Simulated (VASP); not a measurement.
# IrRu (P-6m2) in VASP: a series of runs

Runs on IrRu. Level: r2SCAN. Tasks: single point.

Everything below comes from runs of VASP 6.6.1. Logs are shortened: lines on timing, memory, paths and dates and some standing lists are left out, and cuts for length are marked.

**1. The structure**

It takes space group P-6m2 (No. 187, hexagonal). The conventional cell has a = 2.725 Å, b = 2.725 Å, c = 4.331 Å, α = 90.00°, β = 90.00°, γ = 120.00°. Ru (site symmetry -6m2) has 6 Ir at 2.68 Å and 6 Ru at 2.72 Å as nearest neighbours. Around Ir (site symmetry -6m2) lie 6 Ru at 2.68 Å and 6 Ir at 2.72 Å.

The cell comes from a database or a generator and needn't be the stable form of this composition.

**2. Single point, r2SCAN**

The input, POSCAR:

```
IrRu
1.0
    2.7249110840      0.0000000000      0.0000000000
   -1.3624555420      2.3598422218      0.0000000000
    0.0000000000      0.0000000000      4.3306976446
Ru Ir
1 1
Direct
    0.6666666667      0.3333333333      0.0000000000
    0.0000000000      0.0000000000      0.5000000000
```

The input, INCAR.step1:

```
PREC = Accurate
ENCUT = 520
ISMEAR = 0
SIGMA = 0.1
LREAL = False
LASPH = True
NELM = 80
NBANDS = 18
GGA = PE
ALGO = Normal
EDIFF = 1E-4
LWAVE = True
LCHARG = False
```

The input, INCAR.step2:

```
PREC = Accurate
ENCUT = 520
EDIFF = 1E-6
ISMEAR = 0
SIGMA = 0.1
LREAL = False
LASPH = True
NELM = 80
ALGO = Normal
ISIF = 2
LWAVE = False
LCHARG = False
METAGGA = R2SCAN
LMIXTAU = True
NBANDS = 18
ISTART = 1
```

The input, KPOINTS:

```
Automatic mesh
0
Gamma
  9 9 4
```

Potentials or basis: VASP PAW PBE potentials, release 64 (Ru_pv, Ir).

Command:

```console
cat potpaw_PBE.64/Ru_pv/POTCAR potpaw_PBE.64/Ir/POTCAR > POTCAR
cp INCAR.step1 INCAR
mpirun -np 1 vasp_std > vasp.out
cp INCAR.step2 INCAR
mpirun -np 1 vasp_std > vasp.out
```

OUTCAR:

```text
PREC = Accurate
   ENCUT = 520
   EDIFF = 1E-6
   ISMEAR = 0
   LREAL = False
   LASPH = True
   NELM = 80
   ISIF = 2
   METAGGA = R2SCAN
   ISTART = 1

 ion  position               nearest neighbor table
   1  0.667  0.333  0.000-   2 2.68   2 2.68   2 2.68   2 2.68   2 2.68   2 2.68
   2  0.000  0.000  0.500-   1 2.68   1 2.68   1 2.68   1 2.68   1 2.68   1 2.68

  LATTYP: Found a hexagonal cell.
 ALAT       =     2.7249110840
 C/A-ratio  =     1.5892987004

  Lattice vectors:

 A1 = (   2.7249110840,   0.0000000000,   0.0000000000)
 A2 = (  -1.3624555420,   2.3598422218,   0.0000000000)
 A3 = (   0.0000000000,   0.0000000000,   4.3306976446)

Analysis of symmetry for initial positions (statically):
=====================================================================
 Subroutine PRICEL returns:
 Original cell was already a primitive cell.

 Routine SETGRP: Setting up the symmetry group for a
 hexagonal supercell.

 Subroutine GETGRP returns: Found 12 space group operations
 (whereof 12 operations were pure point group operations)
 out of a pool of 24 trial point group operations.

The static configuration has the point symmetry D_3h.

Analysis of symmetry for dynamics (positions and initial velocities):
=====================================================================
 Subroutine PRICEL returns:
 Original cell was already a primitive cell.

 Routine SETGRP: Setting up the symmetry group for a
 hexagonal supercell.

 Subroutine GETGRP returns: Found 12 space group operations
 (whereof 12 operations were pure point group operations)
 out of a pool of 24 trial point group operations.

The dynamic configuration has the point symmetry D_3h.

 Subroutine INISYM returns: Found 12 space group operations
 (whereof 12 operations are pure point group operations),
 and found     1 'primitive' translations

----------------------------------------------------------------------------------------

                                     Primitive cell

  volume of cell :      27.8479

  direct lattice vectors                    reciprocal lattice vectors
     2.724911084  0.000000000  0.000000000     0.366984452  0.211878572  0.000000000
    -1.362455542  2.359842222  0.000000000     0.000000000  0.423757144  0.000000000
     0.000000000  0.000000000  4.330697645     0.000000000  0.000000000  0.230909678

  length of vectors
     2.724911084  2.724911084  4.330697645     0.423757144  0.423757144  0.230909678

  position of ions in fractional coordinates (direct lattice)
     0.666666667  0.333333333  0.000000000
     0.000000000  0.000000000  0.500000000

  ion indices of the primitive-cell ions
   primitive index   ion index
                 1           1
                 2           2

----------------------------------------------------------------------------------------

 KPOINTS: Automatic mesh

Automatic generation of k-mesh.
 Grid dimensions read from file:
 generate k-points for:    9    9    4

 Generating k-lattice:

  Cartesian coordinates                     Fractional coordinates (reciprocal lattice)
     0.040776050  0.023542064  0.000000000     0.111111111  0.000000000  0.000000000
     0.000000000  0.047084127  0.000000000     0.000000000  0.111111111  0.000000000
     0.000000000  0.000000000  0.057727420     0.000000000  0.000000000  0.250000000

  Length of vectors
     0.047084127  0.047084127  0.057727420

  Shift w.r.t. Gamma in fractional coordinates (k-lattice)
     0.000000000  0.000000000  0.000000000

 Subroutine IBZKPT returns following result:
 ===========================================

 Found     36 irreducible k-points:

 Following reciprocal coordinates:
            Coordinates               Weight
  0.000000  0.000000  0.000000      1.000000
  0.111111 -0.000000  0.000000      6.000000
  0.222222 -0.000000  0.000000      6.000000
  0.333333  0.000000  0.000000      6.000000
  0.444444 -0.000000  0.000000      6.000000
  0.111111  0.111111  0.000000      6.000000
[... 16 lines left out ...]
  0.333333  0.222222  0.250000     24.000000
  0.333333  0.333333  0.250000      4.000000
 [... further k-points ...]
   k-points           NKPTS =     36   k-points in BZ     NKDIM =     36   number of bands    NBANDS=     18
   number of dos      NEDOS =    301   number of ions     NIONS =      2
   total plane-waves  NPLWV =  12800
   dimension x,y,z NGX =    20 NGY =   20 NGZ =   32
   dimension x,y,z NGXF=    40 NGYF=   40 NGZF=   64
   ions per type =               1   1
   NGX,Y,Z   is equivalent  to a cutoff of  12.20, 12.20, 12.28 a.u.
   NGXF,Y,Z  is equivalent  to a cutoff of  24.40, 24.40, 24.57 a.u.
 SYSTEM =  unknown system
   PREC   = accura    normal or accurate (medium, high low for compatibility)
   ISTART =      1    job   : 0-new  1-cont  2-samecut
   ICHARG =      0    charge: 1-file 2-atom 10-const
   ISPIN  =      1    spin polarized calculation?
   LNONCOLLINEAR =      F non collinear calculations
   LSORBIT =      F    spin-orbit coupling
   LASPH  =      T    aspherical Exc in radial PAW
   ENCUT  =  520.0 eV  38.22 Ry    6.18 a.u.   5.07  5.07  8.05*2*pi/ulx,y,z
   NELM   =     80;   NELMIN=  2; NELMDL=  0     # of ELM steps
   EDIFF  = 0.1E-05   stopping-criterion for ELM
   LREAL  =      F    real-space projection
   EDIFFG = 0.1E-04   stopping-criterion for IOM
   NSW    =      0    number of steps for IOM
   IBRION =     -1    ionic relax: 0-MD 1-quasi-New 2-CG
   NFREE  =      0    steps in history (QN), initial steepest desc. (CG)
   ISIF   =      2    stress and relaxation
   ISYM   =      2    0-nonsym 1-usesym 2-fastsym
   POTIM  = 0.5000    time-step for ionic-motion
   TEBEG  =    0.0;   TEEND  =   0.0 temperature during run
   PSTRESS=    0.0 pullay stress
   NELECT =      23.0000    total number of electrons
   NUPDOWN=      -1.0000    fix difference up-down
   EMIN   =  10.00;   EMAX   =-10.00  energy-range for DOS
   EFERMI =   0.00;   METHOD = LEGACY
   ISMEAR =     0;   SIGMA  =   0.10  broadening in eV -4-tet -1-fermi 0-gaus
   EFERMI_NEDOS =   21; number of points for ismear=-14 and -15
   IALGO  =     38    algorithm
   IMIX   =      4    mixing-type and parameters
     AMIX     =   0.40;   BMIX     =  1.00
     AMIX_MAG =   1.60;   BMIX_MAG =  1.00
  volume/ion in A,a.u.               =      13.92        93.96
  Fermi-wavevector in a.u.,A,eV,Ry     =   1.535983  2.902587 32.099457  2.359244
  Thomas-Fermi vector in A             =   2.642695
   LORBIT       =      0    0 simple, 1 ext, 2 COOP (PROOUT), +10 PAW based schemes
   METAGGA = R2SCAN    functional components
   LHFCALC =     F    Hartree Fock is set to
   AEXX    =    0.0000 exact exchange contribution
   IVDW    =     0    specifies the selected vdW correction
   LEPSILON=     F    determine dielectric tensor
   LRPA    =     F    only Hartree local field effects (RPA)
 non-spin polarized calculation
 Gauss-broadening in eV      SIGMA  =   0.10
  energy-cutoff  :      520.00
  volume of cell :       27.85
 maximum number of plane-waves:       768
   NGX = 11   NGY = 11   NGZ = 17

 number of electron      23.0000006 magnetization

 Free energy of the ion-electron system (eV)
  ---------------------------------------------------
  ext. energy  EPLUGINS =         0.00000000
  ---------------------------------------------------
  free energy    TOTEN  =       -77.80241596 eV

  energy without entropy =      -77.78279513  energy(sigma->0) =      -77.79260554

 E-fermi :  11.4767     XC(G=0): -15.3418

 val. band max:       11.4699236362   @ k =   0.3333   0.0000   0.0000
 cond. band min:      11.4946278366   @ k =   0.4444   0.1111   0.2500
 fundamental gap:      0.0247042004
 Fermi energy:        11.4766971816

 k-point     1 :       0.0000    0.0000    0.0000
  band No.  band energies     occupation
      1     -33.2532      2.00000
      2     -32.7368      2.00000
      3     -32.7368      2.00000
      4       1.0633      2.00000
      5       4.1378      2.00000
      6       7.7883      2.00000
[... 10 lines left out ...]
     17      20.7102      0.00000
     18      26.7669      0.00000

 k-point     2 :       0.1111   -0.0000    0.0000
  band No.  band energies     occupation
      1     -33.2423      2.00000
      2     -32.8268      2.00000
      3     -32.7577      2.00000
      4       1.5605      2.00000
      5       4.4900      2.00000
      6       7.2525      2.00000
[... 10 lines left out ...]
     17      20.6404      0.00000
     18      27.5140      0.00000

 k-point     3 :       0.2222   -0.0000    0.0000
  band No.  band energies     occupation
      1     -33.2145      2.00000
      2     -33.0509      2.00000
      3     -32.8102      2.00000
      4       2.8317      2.00000
      5       5.0843      2.00000
      6       6.7586      2.00000
[... 10 lines left out ...]
     17      20.4380      0.00000
     18      26.4234      0.00000

 k-point     4 :       0.3333    0.0000    0.0000
  band No.  band energies     occupation
      1     -33.2997      2.00000
      2     -33.1827      2.00000
      3     -32.8694      2.00000
      4       3.9044      2.00000
      5       5.0296      2.00000
      6       5.7170      2.00000
[... 375 lines left out ...]
      4       5.0500      2.00000
      5       5.2130      2.00000
      6       6.0156      2.00000
[... 10 lines left out ...]
     17      21.8989      0.00000
     18      23.8430      0.00000

 k-point    23 :       0.3333    0.2222    0.2500
  band No.  band energies     occupation
      1     -33.3654      2.00000
      2     -33.1498      2.00000
      3     -33.0932      2.00000
      4       4.8254      2.00000
      5       5.7198      2.00000
      6       5.8991      2.00000
[... 10 lines left out ...]
     17      20.8267      0.00000
     18      22.1374      0.00000

 k-point    24 :       0.3333    0.3333    0.2500
  band No.  band energies     occupation
      1     -33.2592      2.00000
      2     -33.2544      2.00000
      3     -33.1435      2.00000
      4       5.3800      2.00000
      5       5.7583      2.00000
      6       5.8983      2.00000
[... 10 lines left out ...]
     17      19.6717      0.00000
     18      22.8534      0.00000

 [... further k-points ...]
[... 5 lines left out ...]
  --------------------------------------------------------------------------------------
  -------------------------------------------------------------------------------------
  Total        0.0790861      0.0790861      0.1856022      0.0000000      0.0000000      0.0000000
  in kB        4.5500661      4.5500661     10.6782606      0.0000000      0.0000000      0.0000000
  external PRESSURE =       6.5927976 kB  Pullay stress =       0.0000000 kB

 VOLUME and BASIS-vectors are now :
 -----------------------------------------------------------------------------
  energy-cutoff  :      520.00
  volume of cell :       27.85
      direct lattice vectors                 reciprocal lattice vectors
     2.724911084  0.000000000  0.000000000     0.366984452  0.211878572  0.000000000
    -1.362455542  2.359842222  0.000000000     0.000000000  0.423757144  0.000000000
     0.000000000  0.000000000  4.330697645     0.000000000  0.000000000  0.230909678

 POSITION                                       TOTAL-FORCE (eV/Angst)
 -----------------------------------------------------------------------------------
      1.36246      0.78661      0.00000        -0.000000      0.000000      0.000000
      0.00000      0.00000      2.16535         0.000000     -0.000000      0.000000
 -----------------------------------------------------------------------------------
    total drift:                               -0.000000      0.000000      0.000000

  FREE ENERGIE OF THE ION-ELECTRON SYSTEM (eV)
  ---------------------------------------------------
  free  energy   TOTEN  =       -77.8024159585 eV

  energy  without entropy=      -77.7827951289  energy(sigma->0) =      -77.79260554
```

Wall time 36 s (1 thread of Intel Xeon Platinum 8559C (Emerald Rapids), shared host); peak memory 0.15 GiB.

What came out:

| Quantity | Value |
| --- | --- |
| Free energy | -77.8024 eV |
| Pressure | 0.7 GPa |
| Band gap on the k mesh | none (metal or under the smearing width) |

Stress tensor (GPa, compression positive):
```
0.46 0.00 0.00
0.00 0.46 0.00
0.00 0.00 1.07
```

Caveat: the k mesh is coarse (spacing up to 0.36 Å⁻¹), so the values aren't converged; the PAW data sets were made with another functional, which shifts forces and pressure a little. Spin-orbit coupling is left out, which matters for the levels of Ir.

(Continued in part 2 of 2.)
